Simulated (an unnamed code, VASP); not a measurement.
# CaF2 in two plane-wave programs, part 2 of 2

One calculation is typed for both programs; each brings its own data sets and cutoff. How far apart do they land? The cell is a member of a volume series, scaled by 1.015 from a relaxed one, so a pressure remains.

VASP 6.6.1 and the unnamed code.

So far. Step 3 (unnamed code: single point, LDA, volume scaled by 1.015): The run ends at a pressure of -2.02 GPa.

**6. The unnamed code: single point, r2SCAN, volume scaled by 0.985**

Level of this step: the unnamed code beside VASP: Kohn-Sham DFT, plane waves, r2SCAN (unnamed code).

The same cell, functional, mesh and smearing now go to the unnamed code, which takes its cutoff from its data sets.

The cell is a member of a volume series, scaled by 0.985 from a relaxed one, so a pressure remains.

The input, input.yaml:

```yaml
crystal:
  lattice:
    - [0.0, 2.71204698, 2.71204698]
    - [2.71204698, 0.0, 2.71204698]
    - [2.71204698, 2.71204698, 0.0]
  atoms:
    - { symbol: Ca, position: [0.5, 0.5, 0.5] }
    - { symbol: F, position: [0.75, 0.75, 0.75] }
    - { symbol: F, position: [0.25, 0.25, 0.25] }
hamiltonian:
  xc: r2scan
  pseudopotentials: { kind: paw }
kpoints:
  mp_grid: { grid: [8, 8, 8] }
scf:
  occupations: { method: gaussian, width: 0.03 }
  n_extra_bands: 4
output:
  forces: true
  stress: true
  eigenvalues: true
  write_density: true
  write_potential: true
  elf: true
  volumetric_format: npy
```

On the command line:

```bash
$ dft run input.yaml --threads 2 --pin off --max-ram 4608MiB --backend cpu --events-out ev --progress --plain --runs-dir out
```

Numbers of over 12 decimals in the logs are rounded to 6 here.

The log of the run:

```text
[...]
Crystal: 3 atoms, lattice volume = 39.895 Å³
Basis set: ecut = 500 eV, 965 PW (Γ), exchange–correlation on 120×120×120 points (64 copies of the dense FFT grid, shifted against one another)
Bands: 16, of which v1, the nominal top of the filled ones, is band 12 counted from 1 (11 counted from 0)
Symmetry: 48 space group operations
[...]
k-points: 29 of 512
[...]
P = ⅓ Tr σ = 0.7610 GPa (7.610 kbar)
--- Band table (eV; the first three rows and the last of 29) ---
  k-point 0: bands = [... 8 lower, 0.7865, 2.6856, 2.6856, 2.6856, 11.0300, 13.0234, 13.0234, 15.2822]
  k-point 1: bands = [... 8 lower, 0.9179, 2.5076, 2.6136, 2.6136, 11.4287, 13.0536, 13.0536, 15.1254]
  k-point 2: bands = [... 8 lower, 1.2287, 2.1302, 2.4292, 2.4292, 12.3306, 13.1258, 13.1258, 14.8666]
  k-point 28: bands = [... 8 lower, 1.8854, 1.8854, 2.6724, 2.8516, 12.0981, 13.6097, 13.9400, 13.9400]
[key lines of the parts left out:]
SCF converged after 6 iterations
Free energy (F): -3448.118848 eV
Fermi energy:    6.989124 eV
```

Wall time 3.3 s (2 threads of Arm Neoverse N1, shared host); peak memory 0.4 GiB.

The run ends at a pressure of 0.76 GPa.

**7. Differences**

What differs besides the data sets and the points named for the pairs above, as far as they apply: VASP keeps PBE cores, the unnamed code makes them for the functional; the cutoff is 500 eV in the unnamed code and 560 eV in VASP. Total energies have different zeros and are not compared.

Compared:

```
                                        quantity  unnamed  VASP  difference
                                  pressure (GPa)    0.76   1.38       -0.62
pressure without the unnamed code's Pulay correction (GPa)    0.65   1.38       -0.73
                          gap on the k mesh (eV)   8.082  8.070      +0.012
```

A gap on the mesh is an upper bound, since the band edges may lie between its points. The unnamed code's pressure holds a Pulay correction of 0.12 GPa; VASP's holds none.

**8. VASP: single point, r2SCAN, volume scaled by 1.015**

A single point gives forces, pressure and levels at one fixed geometry, so differences don't come from the geometry; what else differs is listed under the comparison. The cell compared in this pair holds 41.11 Å³, against 39.90 Å³ for the pair before.

The input asks for a relaxation, which ended at its first step since no free force or stress exceeded the threshold; so it serves as a single point.

The input, INCAR:

```
SYSTEM = CaF2
PREC = Accurate
ENCUT = 560
EDIFF = 1E-06
NELM = 100
ISMEAR = 0
SIGMA = 0.03
LREAL = .FALSE.
ALGO = Normal
METAGGA = R2SCAN
LASPH = .TRUE.
NBANDS = 18
LORBIT = 11
LWAVE = .FALSE.
LCHARG = .FALSE.
KPAR = 4
IBRION = 2
NSW = 30
ISIF = 4
EDIFFG = -0.01
```

The input, POSCAR:

```
CaF2
1.0
    0.0000000000      2.7393055577      2.7393055577
    2.7393055577      0.0000000000      2.7393055577
    2.7393055577      2.7393055577      0.0000000000
Ca F
1 2
Direct
    0.5000000000      0.5000000000      0.5000000000
    0.7500000000      0.7500000000      0.7500000000
    0.2500000000      0.2500000000      0.2500000000
```

The input, KPOINTS:

```
Automatic mesh
0
Gamma
8 8 8
0 0 0
```

PAW data sets: Ca_sv and F (PBE family, release 64).

On the command line:

```bash
$ mpirun -np 4 vasp_std
```

The log of the run:

```text
[banner, memory and clock lines left out]
running    4 mpi-ranks, on    1 nodes
[...]
[... a notice as in an earlier step ...]

 LDA part: xc-table for (None), standard interpolation
 POSCAR, INCAR and KPOINTS ok, starting setup
[...]
entering main loop
       N       E                     dE             d eps       ncg     rms          rms(c)
DAV:   1     0.226458072205E+03    0.22646E+03   -0.14412E+04  1044   0.145E+03
DAV:   2    -0.195686364676E+02   -0.24603E+03   -0.23968E+03  1272   0.396E+02
DAV:   3    -0.332871620176E+02   -0.13719E+02   -0.13674E+02  1508   0.937E+01
DAV:   4    -0.337576408917E+02   -0.47048E+00   -0.46965E+00  1582   0.105E+01
[...]
DAV:  11    -0.259508603688E+02    0.10833E-03   -0.25635E-03  1096   0.390E-01    0.432E-02
DAV:  12    -0.259508227695E+02    0.37599E-04   -0.20315E-04  1260   0.116E-01    0.359E-03
DAV:  13    -0.259508229508E+02   -0.18126E-06   -0.92531E-06  1334   0.253E-02
   1 F= -.25950823E+02 E0= -.25950823E+02  d E =-.259508E+02
[...]
reached required accuracy - stopping structural energy minimisation
```

From OUTCAR (step 8):

```text
  Total       -0.3645926     -0.3645926     -0.3645926     -0.0000000      0.0000000      0.0000000
  in kB      -14.2091125    -14.2091125    -14.2091125     -0.0000000      0.0000000      0.0000000
  external PRESSURE =     -14.2091125 kB  Pullay stress =       0.0000000 kB

 POSITION                                       TOTAL-FORCE (eV/Angst)
 -----------------------------------------------------------------------------------
      2.73931      2.73931      2.73931         0.000000      0.000000      0.000000
      4.10896      4.10896      4.10896        -0.000000     -0.000000     -0.000000
      1.36965      1.36965      1.36965         0.000000      0.000000      0.000000
 -----------------------------------------------------------------------------------
    total drift:                                0.000000     -0.000000      0.000000

  FREE ENERGIE OF THE ION-ELECTRON SYSTEM (eV)
  ---------------------------------------------------
  free  energy   TOTEN  =       -25.9508229508 eV

  energy  without entropy=      -25.9508229508  energy(sigma->0) =      -25.95082295

[... 2 parts as in an earlier step ...]

[... 2 further parts left out ...]
[key lines of the parts left out:]
E-fermi :  -1.3805
```

**9. The unnamed code: single point, r2SCAN, volume scaled by 1.015**

The same cell, functional, mesh and smearing now go to the unnamed code, which takes its cutoff from its data sets.

The cell is a member of a volume series, scaled by 1.015 from a relaxed one, so a pressure remains.

input.yaml, the sections that differ from step 6:

```yaml
crystal:
  lattice:
    - [0.0, 2.73930556, 2.73930556]
    - [2.73930556, 0.0, 2.73930556]
    - [2.73930556, 2.73930556, 0.0]
  atoms:
    - { symbol: Ca, position: [0.5, 0.5, 0.5] }
    - { symbol: F, position: [0.75, 0.75, 0.75] }
    - { symbol: F, position: [0.25, 0.25, 0.25] }
output:
  forces: true
  stress: true
  eigenvalues: true
# hamiltonian, kpoints, scf: as in step 6
```

On the command line:

```bash
$ dft run input.yaml --threads 2 --pin off --max-ram 4608MiB --backend cpu --events-out ev --progress --plain --runs-dir out
```

The log of the run:

```text
[...]
Crystal: 3 atoms, lattice volume = 41.110 Å³
Basis set: ecut = 500 eV, 1037 PW (Γ), exchange–correlation on 120×120×120 points (64 copies of the dense FFT grid, shifted against one another)
Bands: 16, of which v1, the nominal top of the filled ones, is band 12 counted from 1 (11 counted from 0)
Symmetry: 48 space group operations
[...]
k-points: 29 of 512
[...]
--- Band table (eV; the first three rows and the last of 29) ---
  k-point 0: bands = [... 8 lower, 0.5931, 2.4025, 2.4025, 2.4025, 10.5621, 12.6148, 12.6148, 14.7499]
  k-point 1: bands = [... 8 lower, 0.7153, 2.2306, 2.3332, 2.3332, 10.9551, 12.6420, 12.6420, 14.6008]
  k-point 2: bands = [... 8 lower, 1.0042, 1.8659, 2.1553, 2.1553, 11.8544, 12.7079, 12.7079, 14.3509]
  k-point 28: bands = [... 8 lower, 1.6290, 1.6290, 2.3978, 2.5677, 11.7127, 13.1690, 13.4623, 13.4623]
[key lines of the parts left out:]
SCF converged after 6 iterations
Free energy (F): -3448.114489 eV
Fermi energy:    6.610897 eV
P = ⅓ Tr σ = -1.8473 GPa (-18.473 kbar)
```

Elapsed: 2.7 s, on 2 threads; peak memory 0.4 GiB.

The run ends at a pressure of -1.85 GPa.

**10. Comparison**

Both answers:

```
                                        quantity  unnamed  VASP  difference
                                  pressure (GPa)   -1.85  -1.42       -0.43
pressure without the unnamed code's Pulay correction (GPa)   -1.96  -1.42       -0.54
                          gap on the k mesh (eV)   7.903  7.892      +0.011
```

A gap on the mesh is an upper bound, since the band edges may lie between its points. The unnamed code's pressure holds a Pulay correction of 0.11 GPa; VASP's holds none.

**11. Further runs**

Further runs change the set-up of one program: the unnamed code's method, potentials or start, or VASP's data sets, cutoff or form of LDA. The table gives the unnamed code less VASP for each quantity, since a change that brings one quantity closer may part another.

```
                              run  pressure (GPa)  gap on the k mesh (eV)
                         as above           -0.43                   0.011
The unnamed code's all-electron LAPW method           -0.46                  0.0087
```

The further unnamed-code run took 10 s on 2 threads of Arm Neoverse N1, shared host.

**12. Results**

```
difference in gap on the k mesh (single point, LDA, volume scaled by 1.015)    : 0.025 eV
difference in pressure (single point, LDA, volume scaled by 1.015)             : -0.54 GPa
difference in gap on the k mesh (single point, r2SCAN, volume scaled by 0.985) : 0.012 eV
difference in pressure (single point, r2SCAN, volume scaled by 0.985)          : -0.62 GPa
difference in gap on the k mesh (single point, r2SCAN, volume scaled by 1.015) : 0.011 eV
```

In words: The difference in pressure is -0.62 GPa (single point, r2SCAN, volume scaled by 0.985), within the 1 GPa picked in this series as the mark of a large difference. For single point, r2SCAN, volume scaled by 1.015, no further run moves any of the tabulated differences by more than a quarter of its size. 3 further runs of this series are not shown here. Such differences can come from data sets, numerical settings and the points named under the comparisons, not from the functional's error against experiment.

[Lines on the potential files, build, host, timing and source positions are cut from VASP's logs without a mark.]

[Logs are printed without paths, hosts, clocks, repeated set-up lines and the standing remarks that a program may print on its own settings, such as how far it seeks lower states.]

[Hosts, paths, dates, database ids (printed as entryN), source tags and the programs' standing remarks are cut or masked in the printed files.]
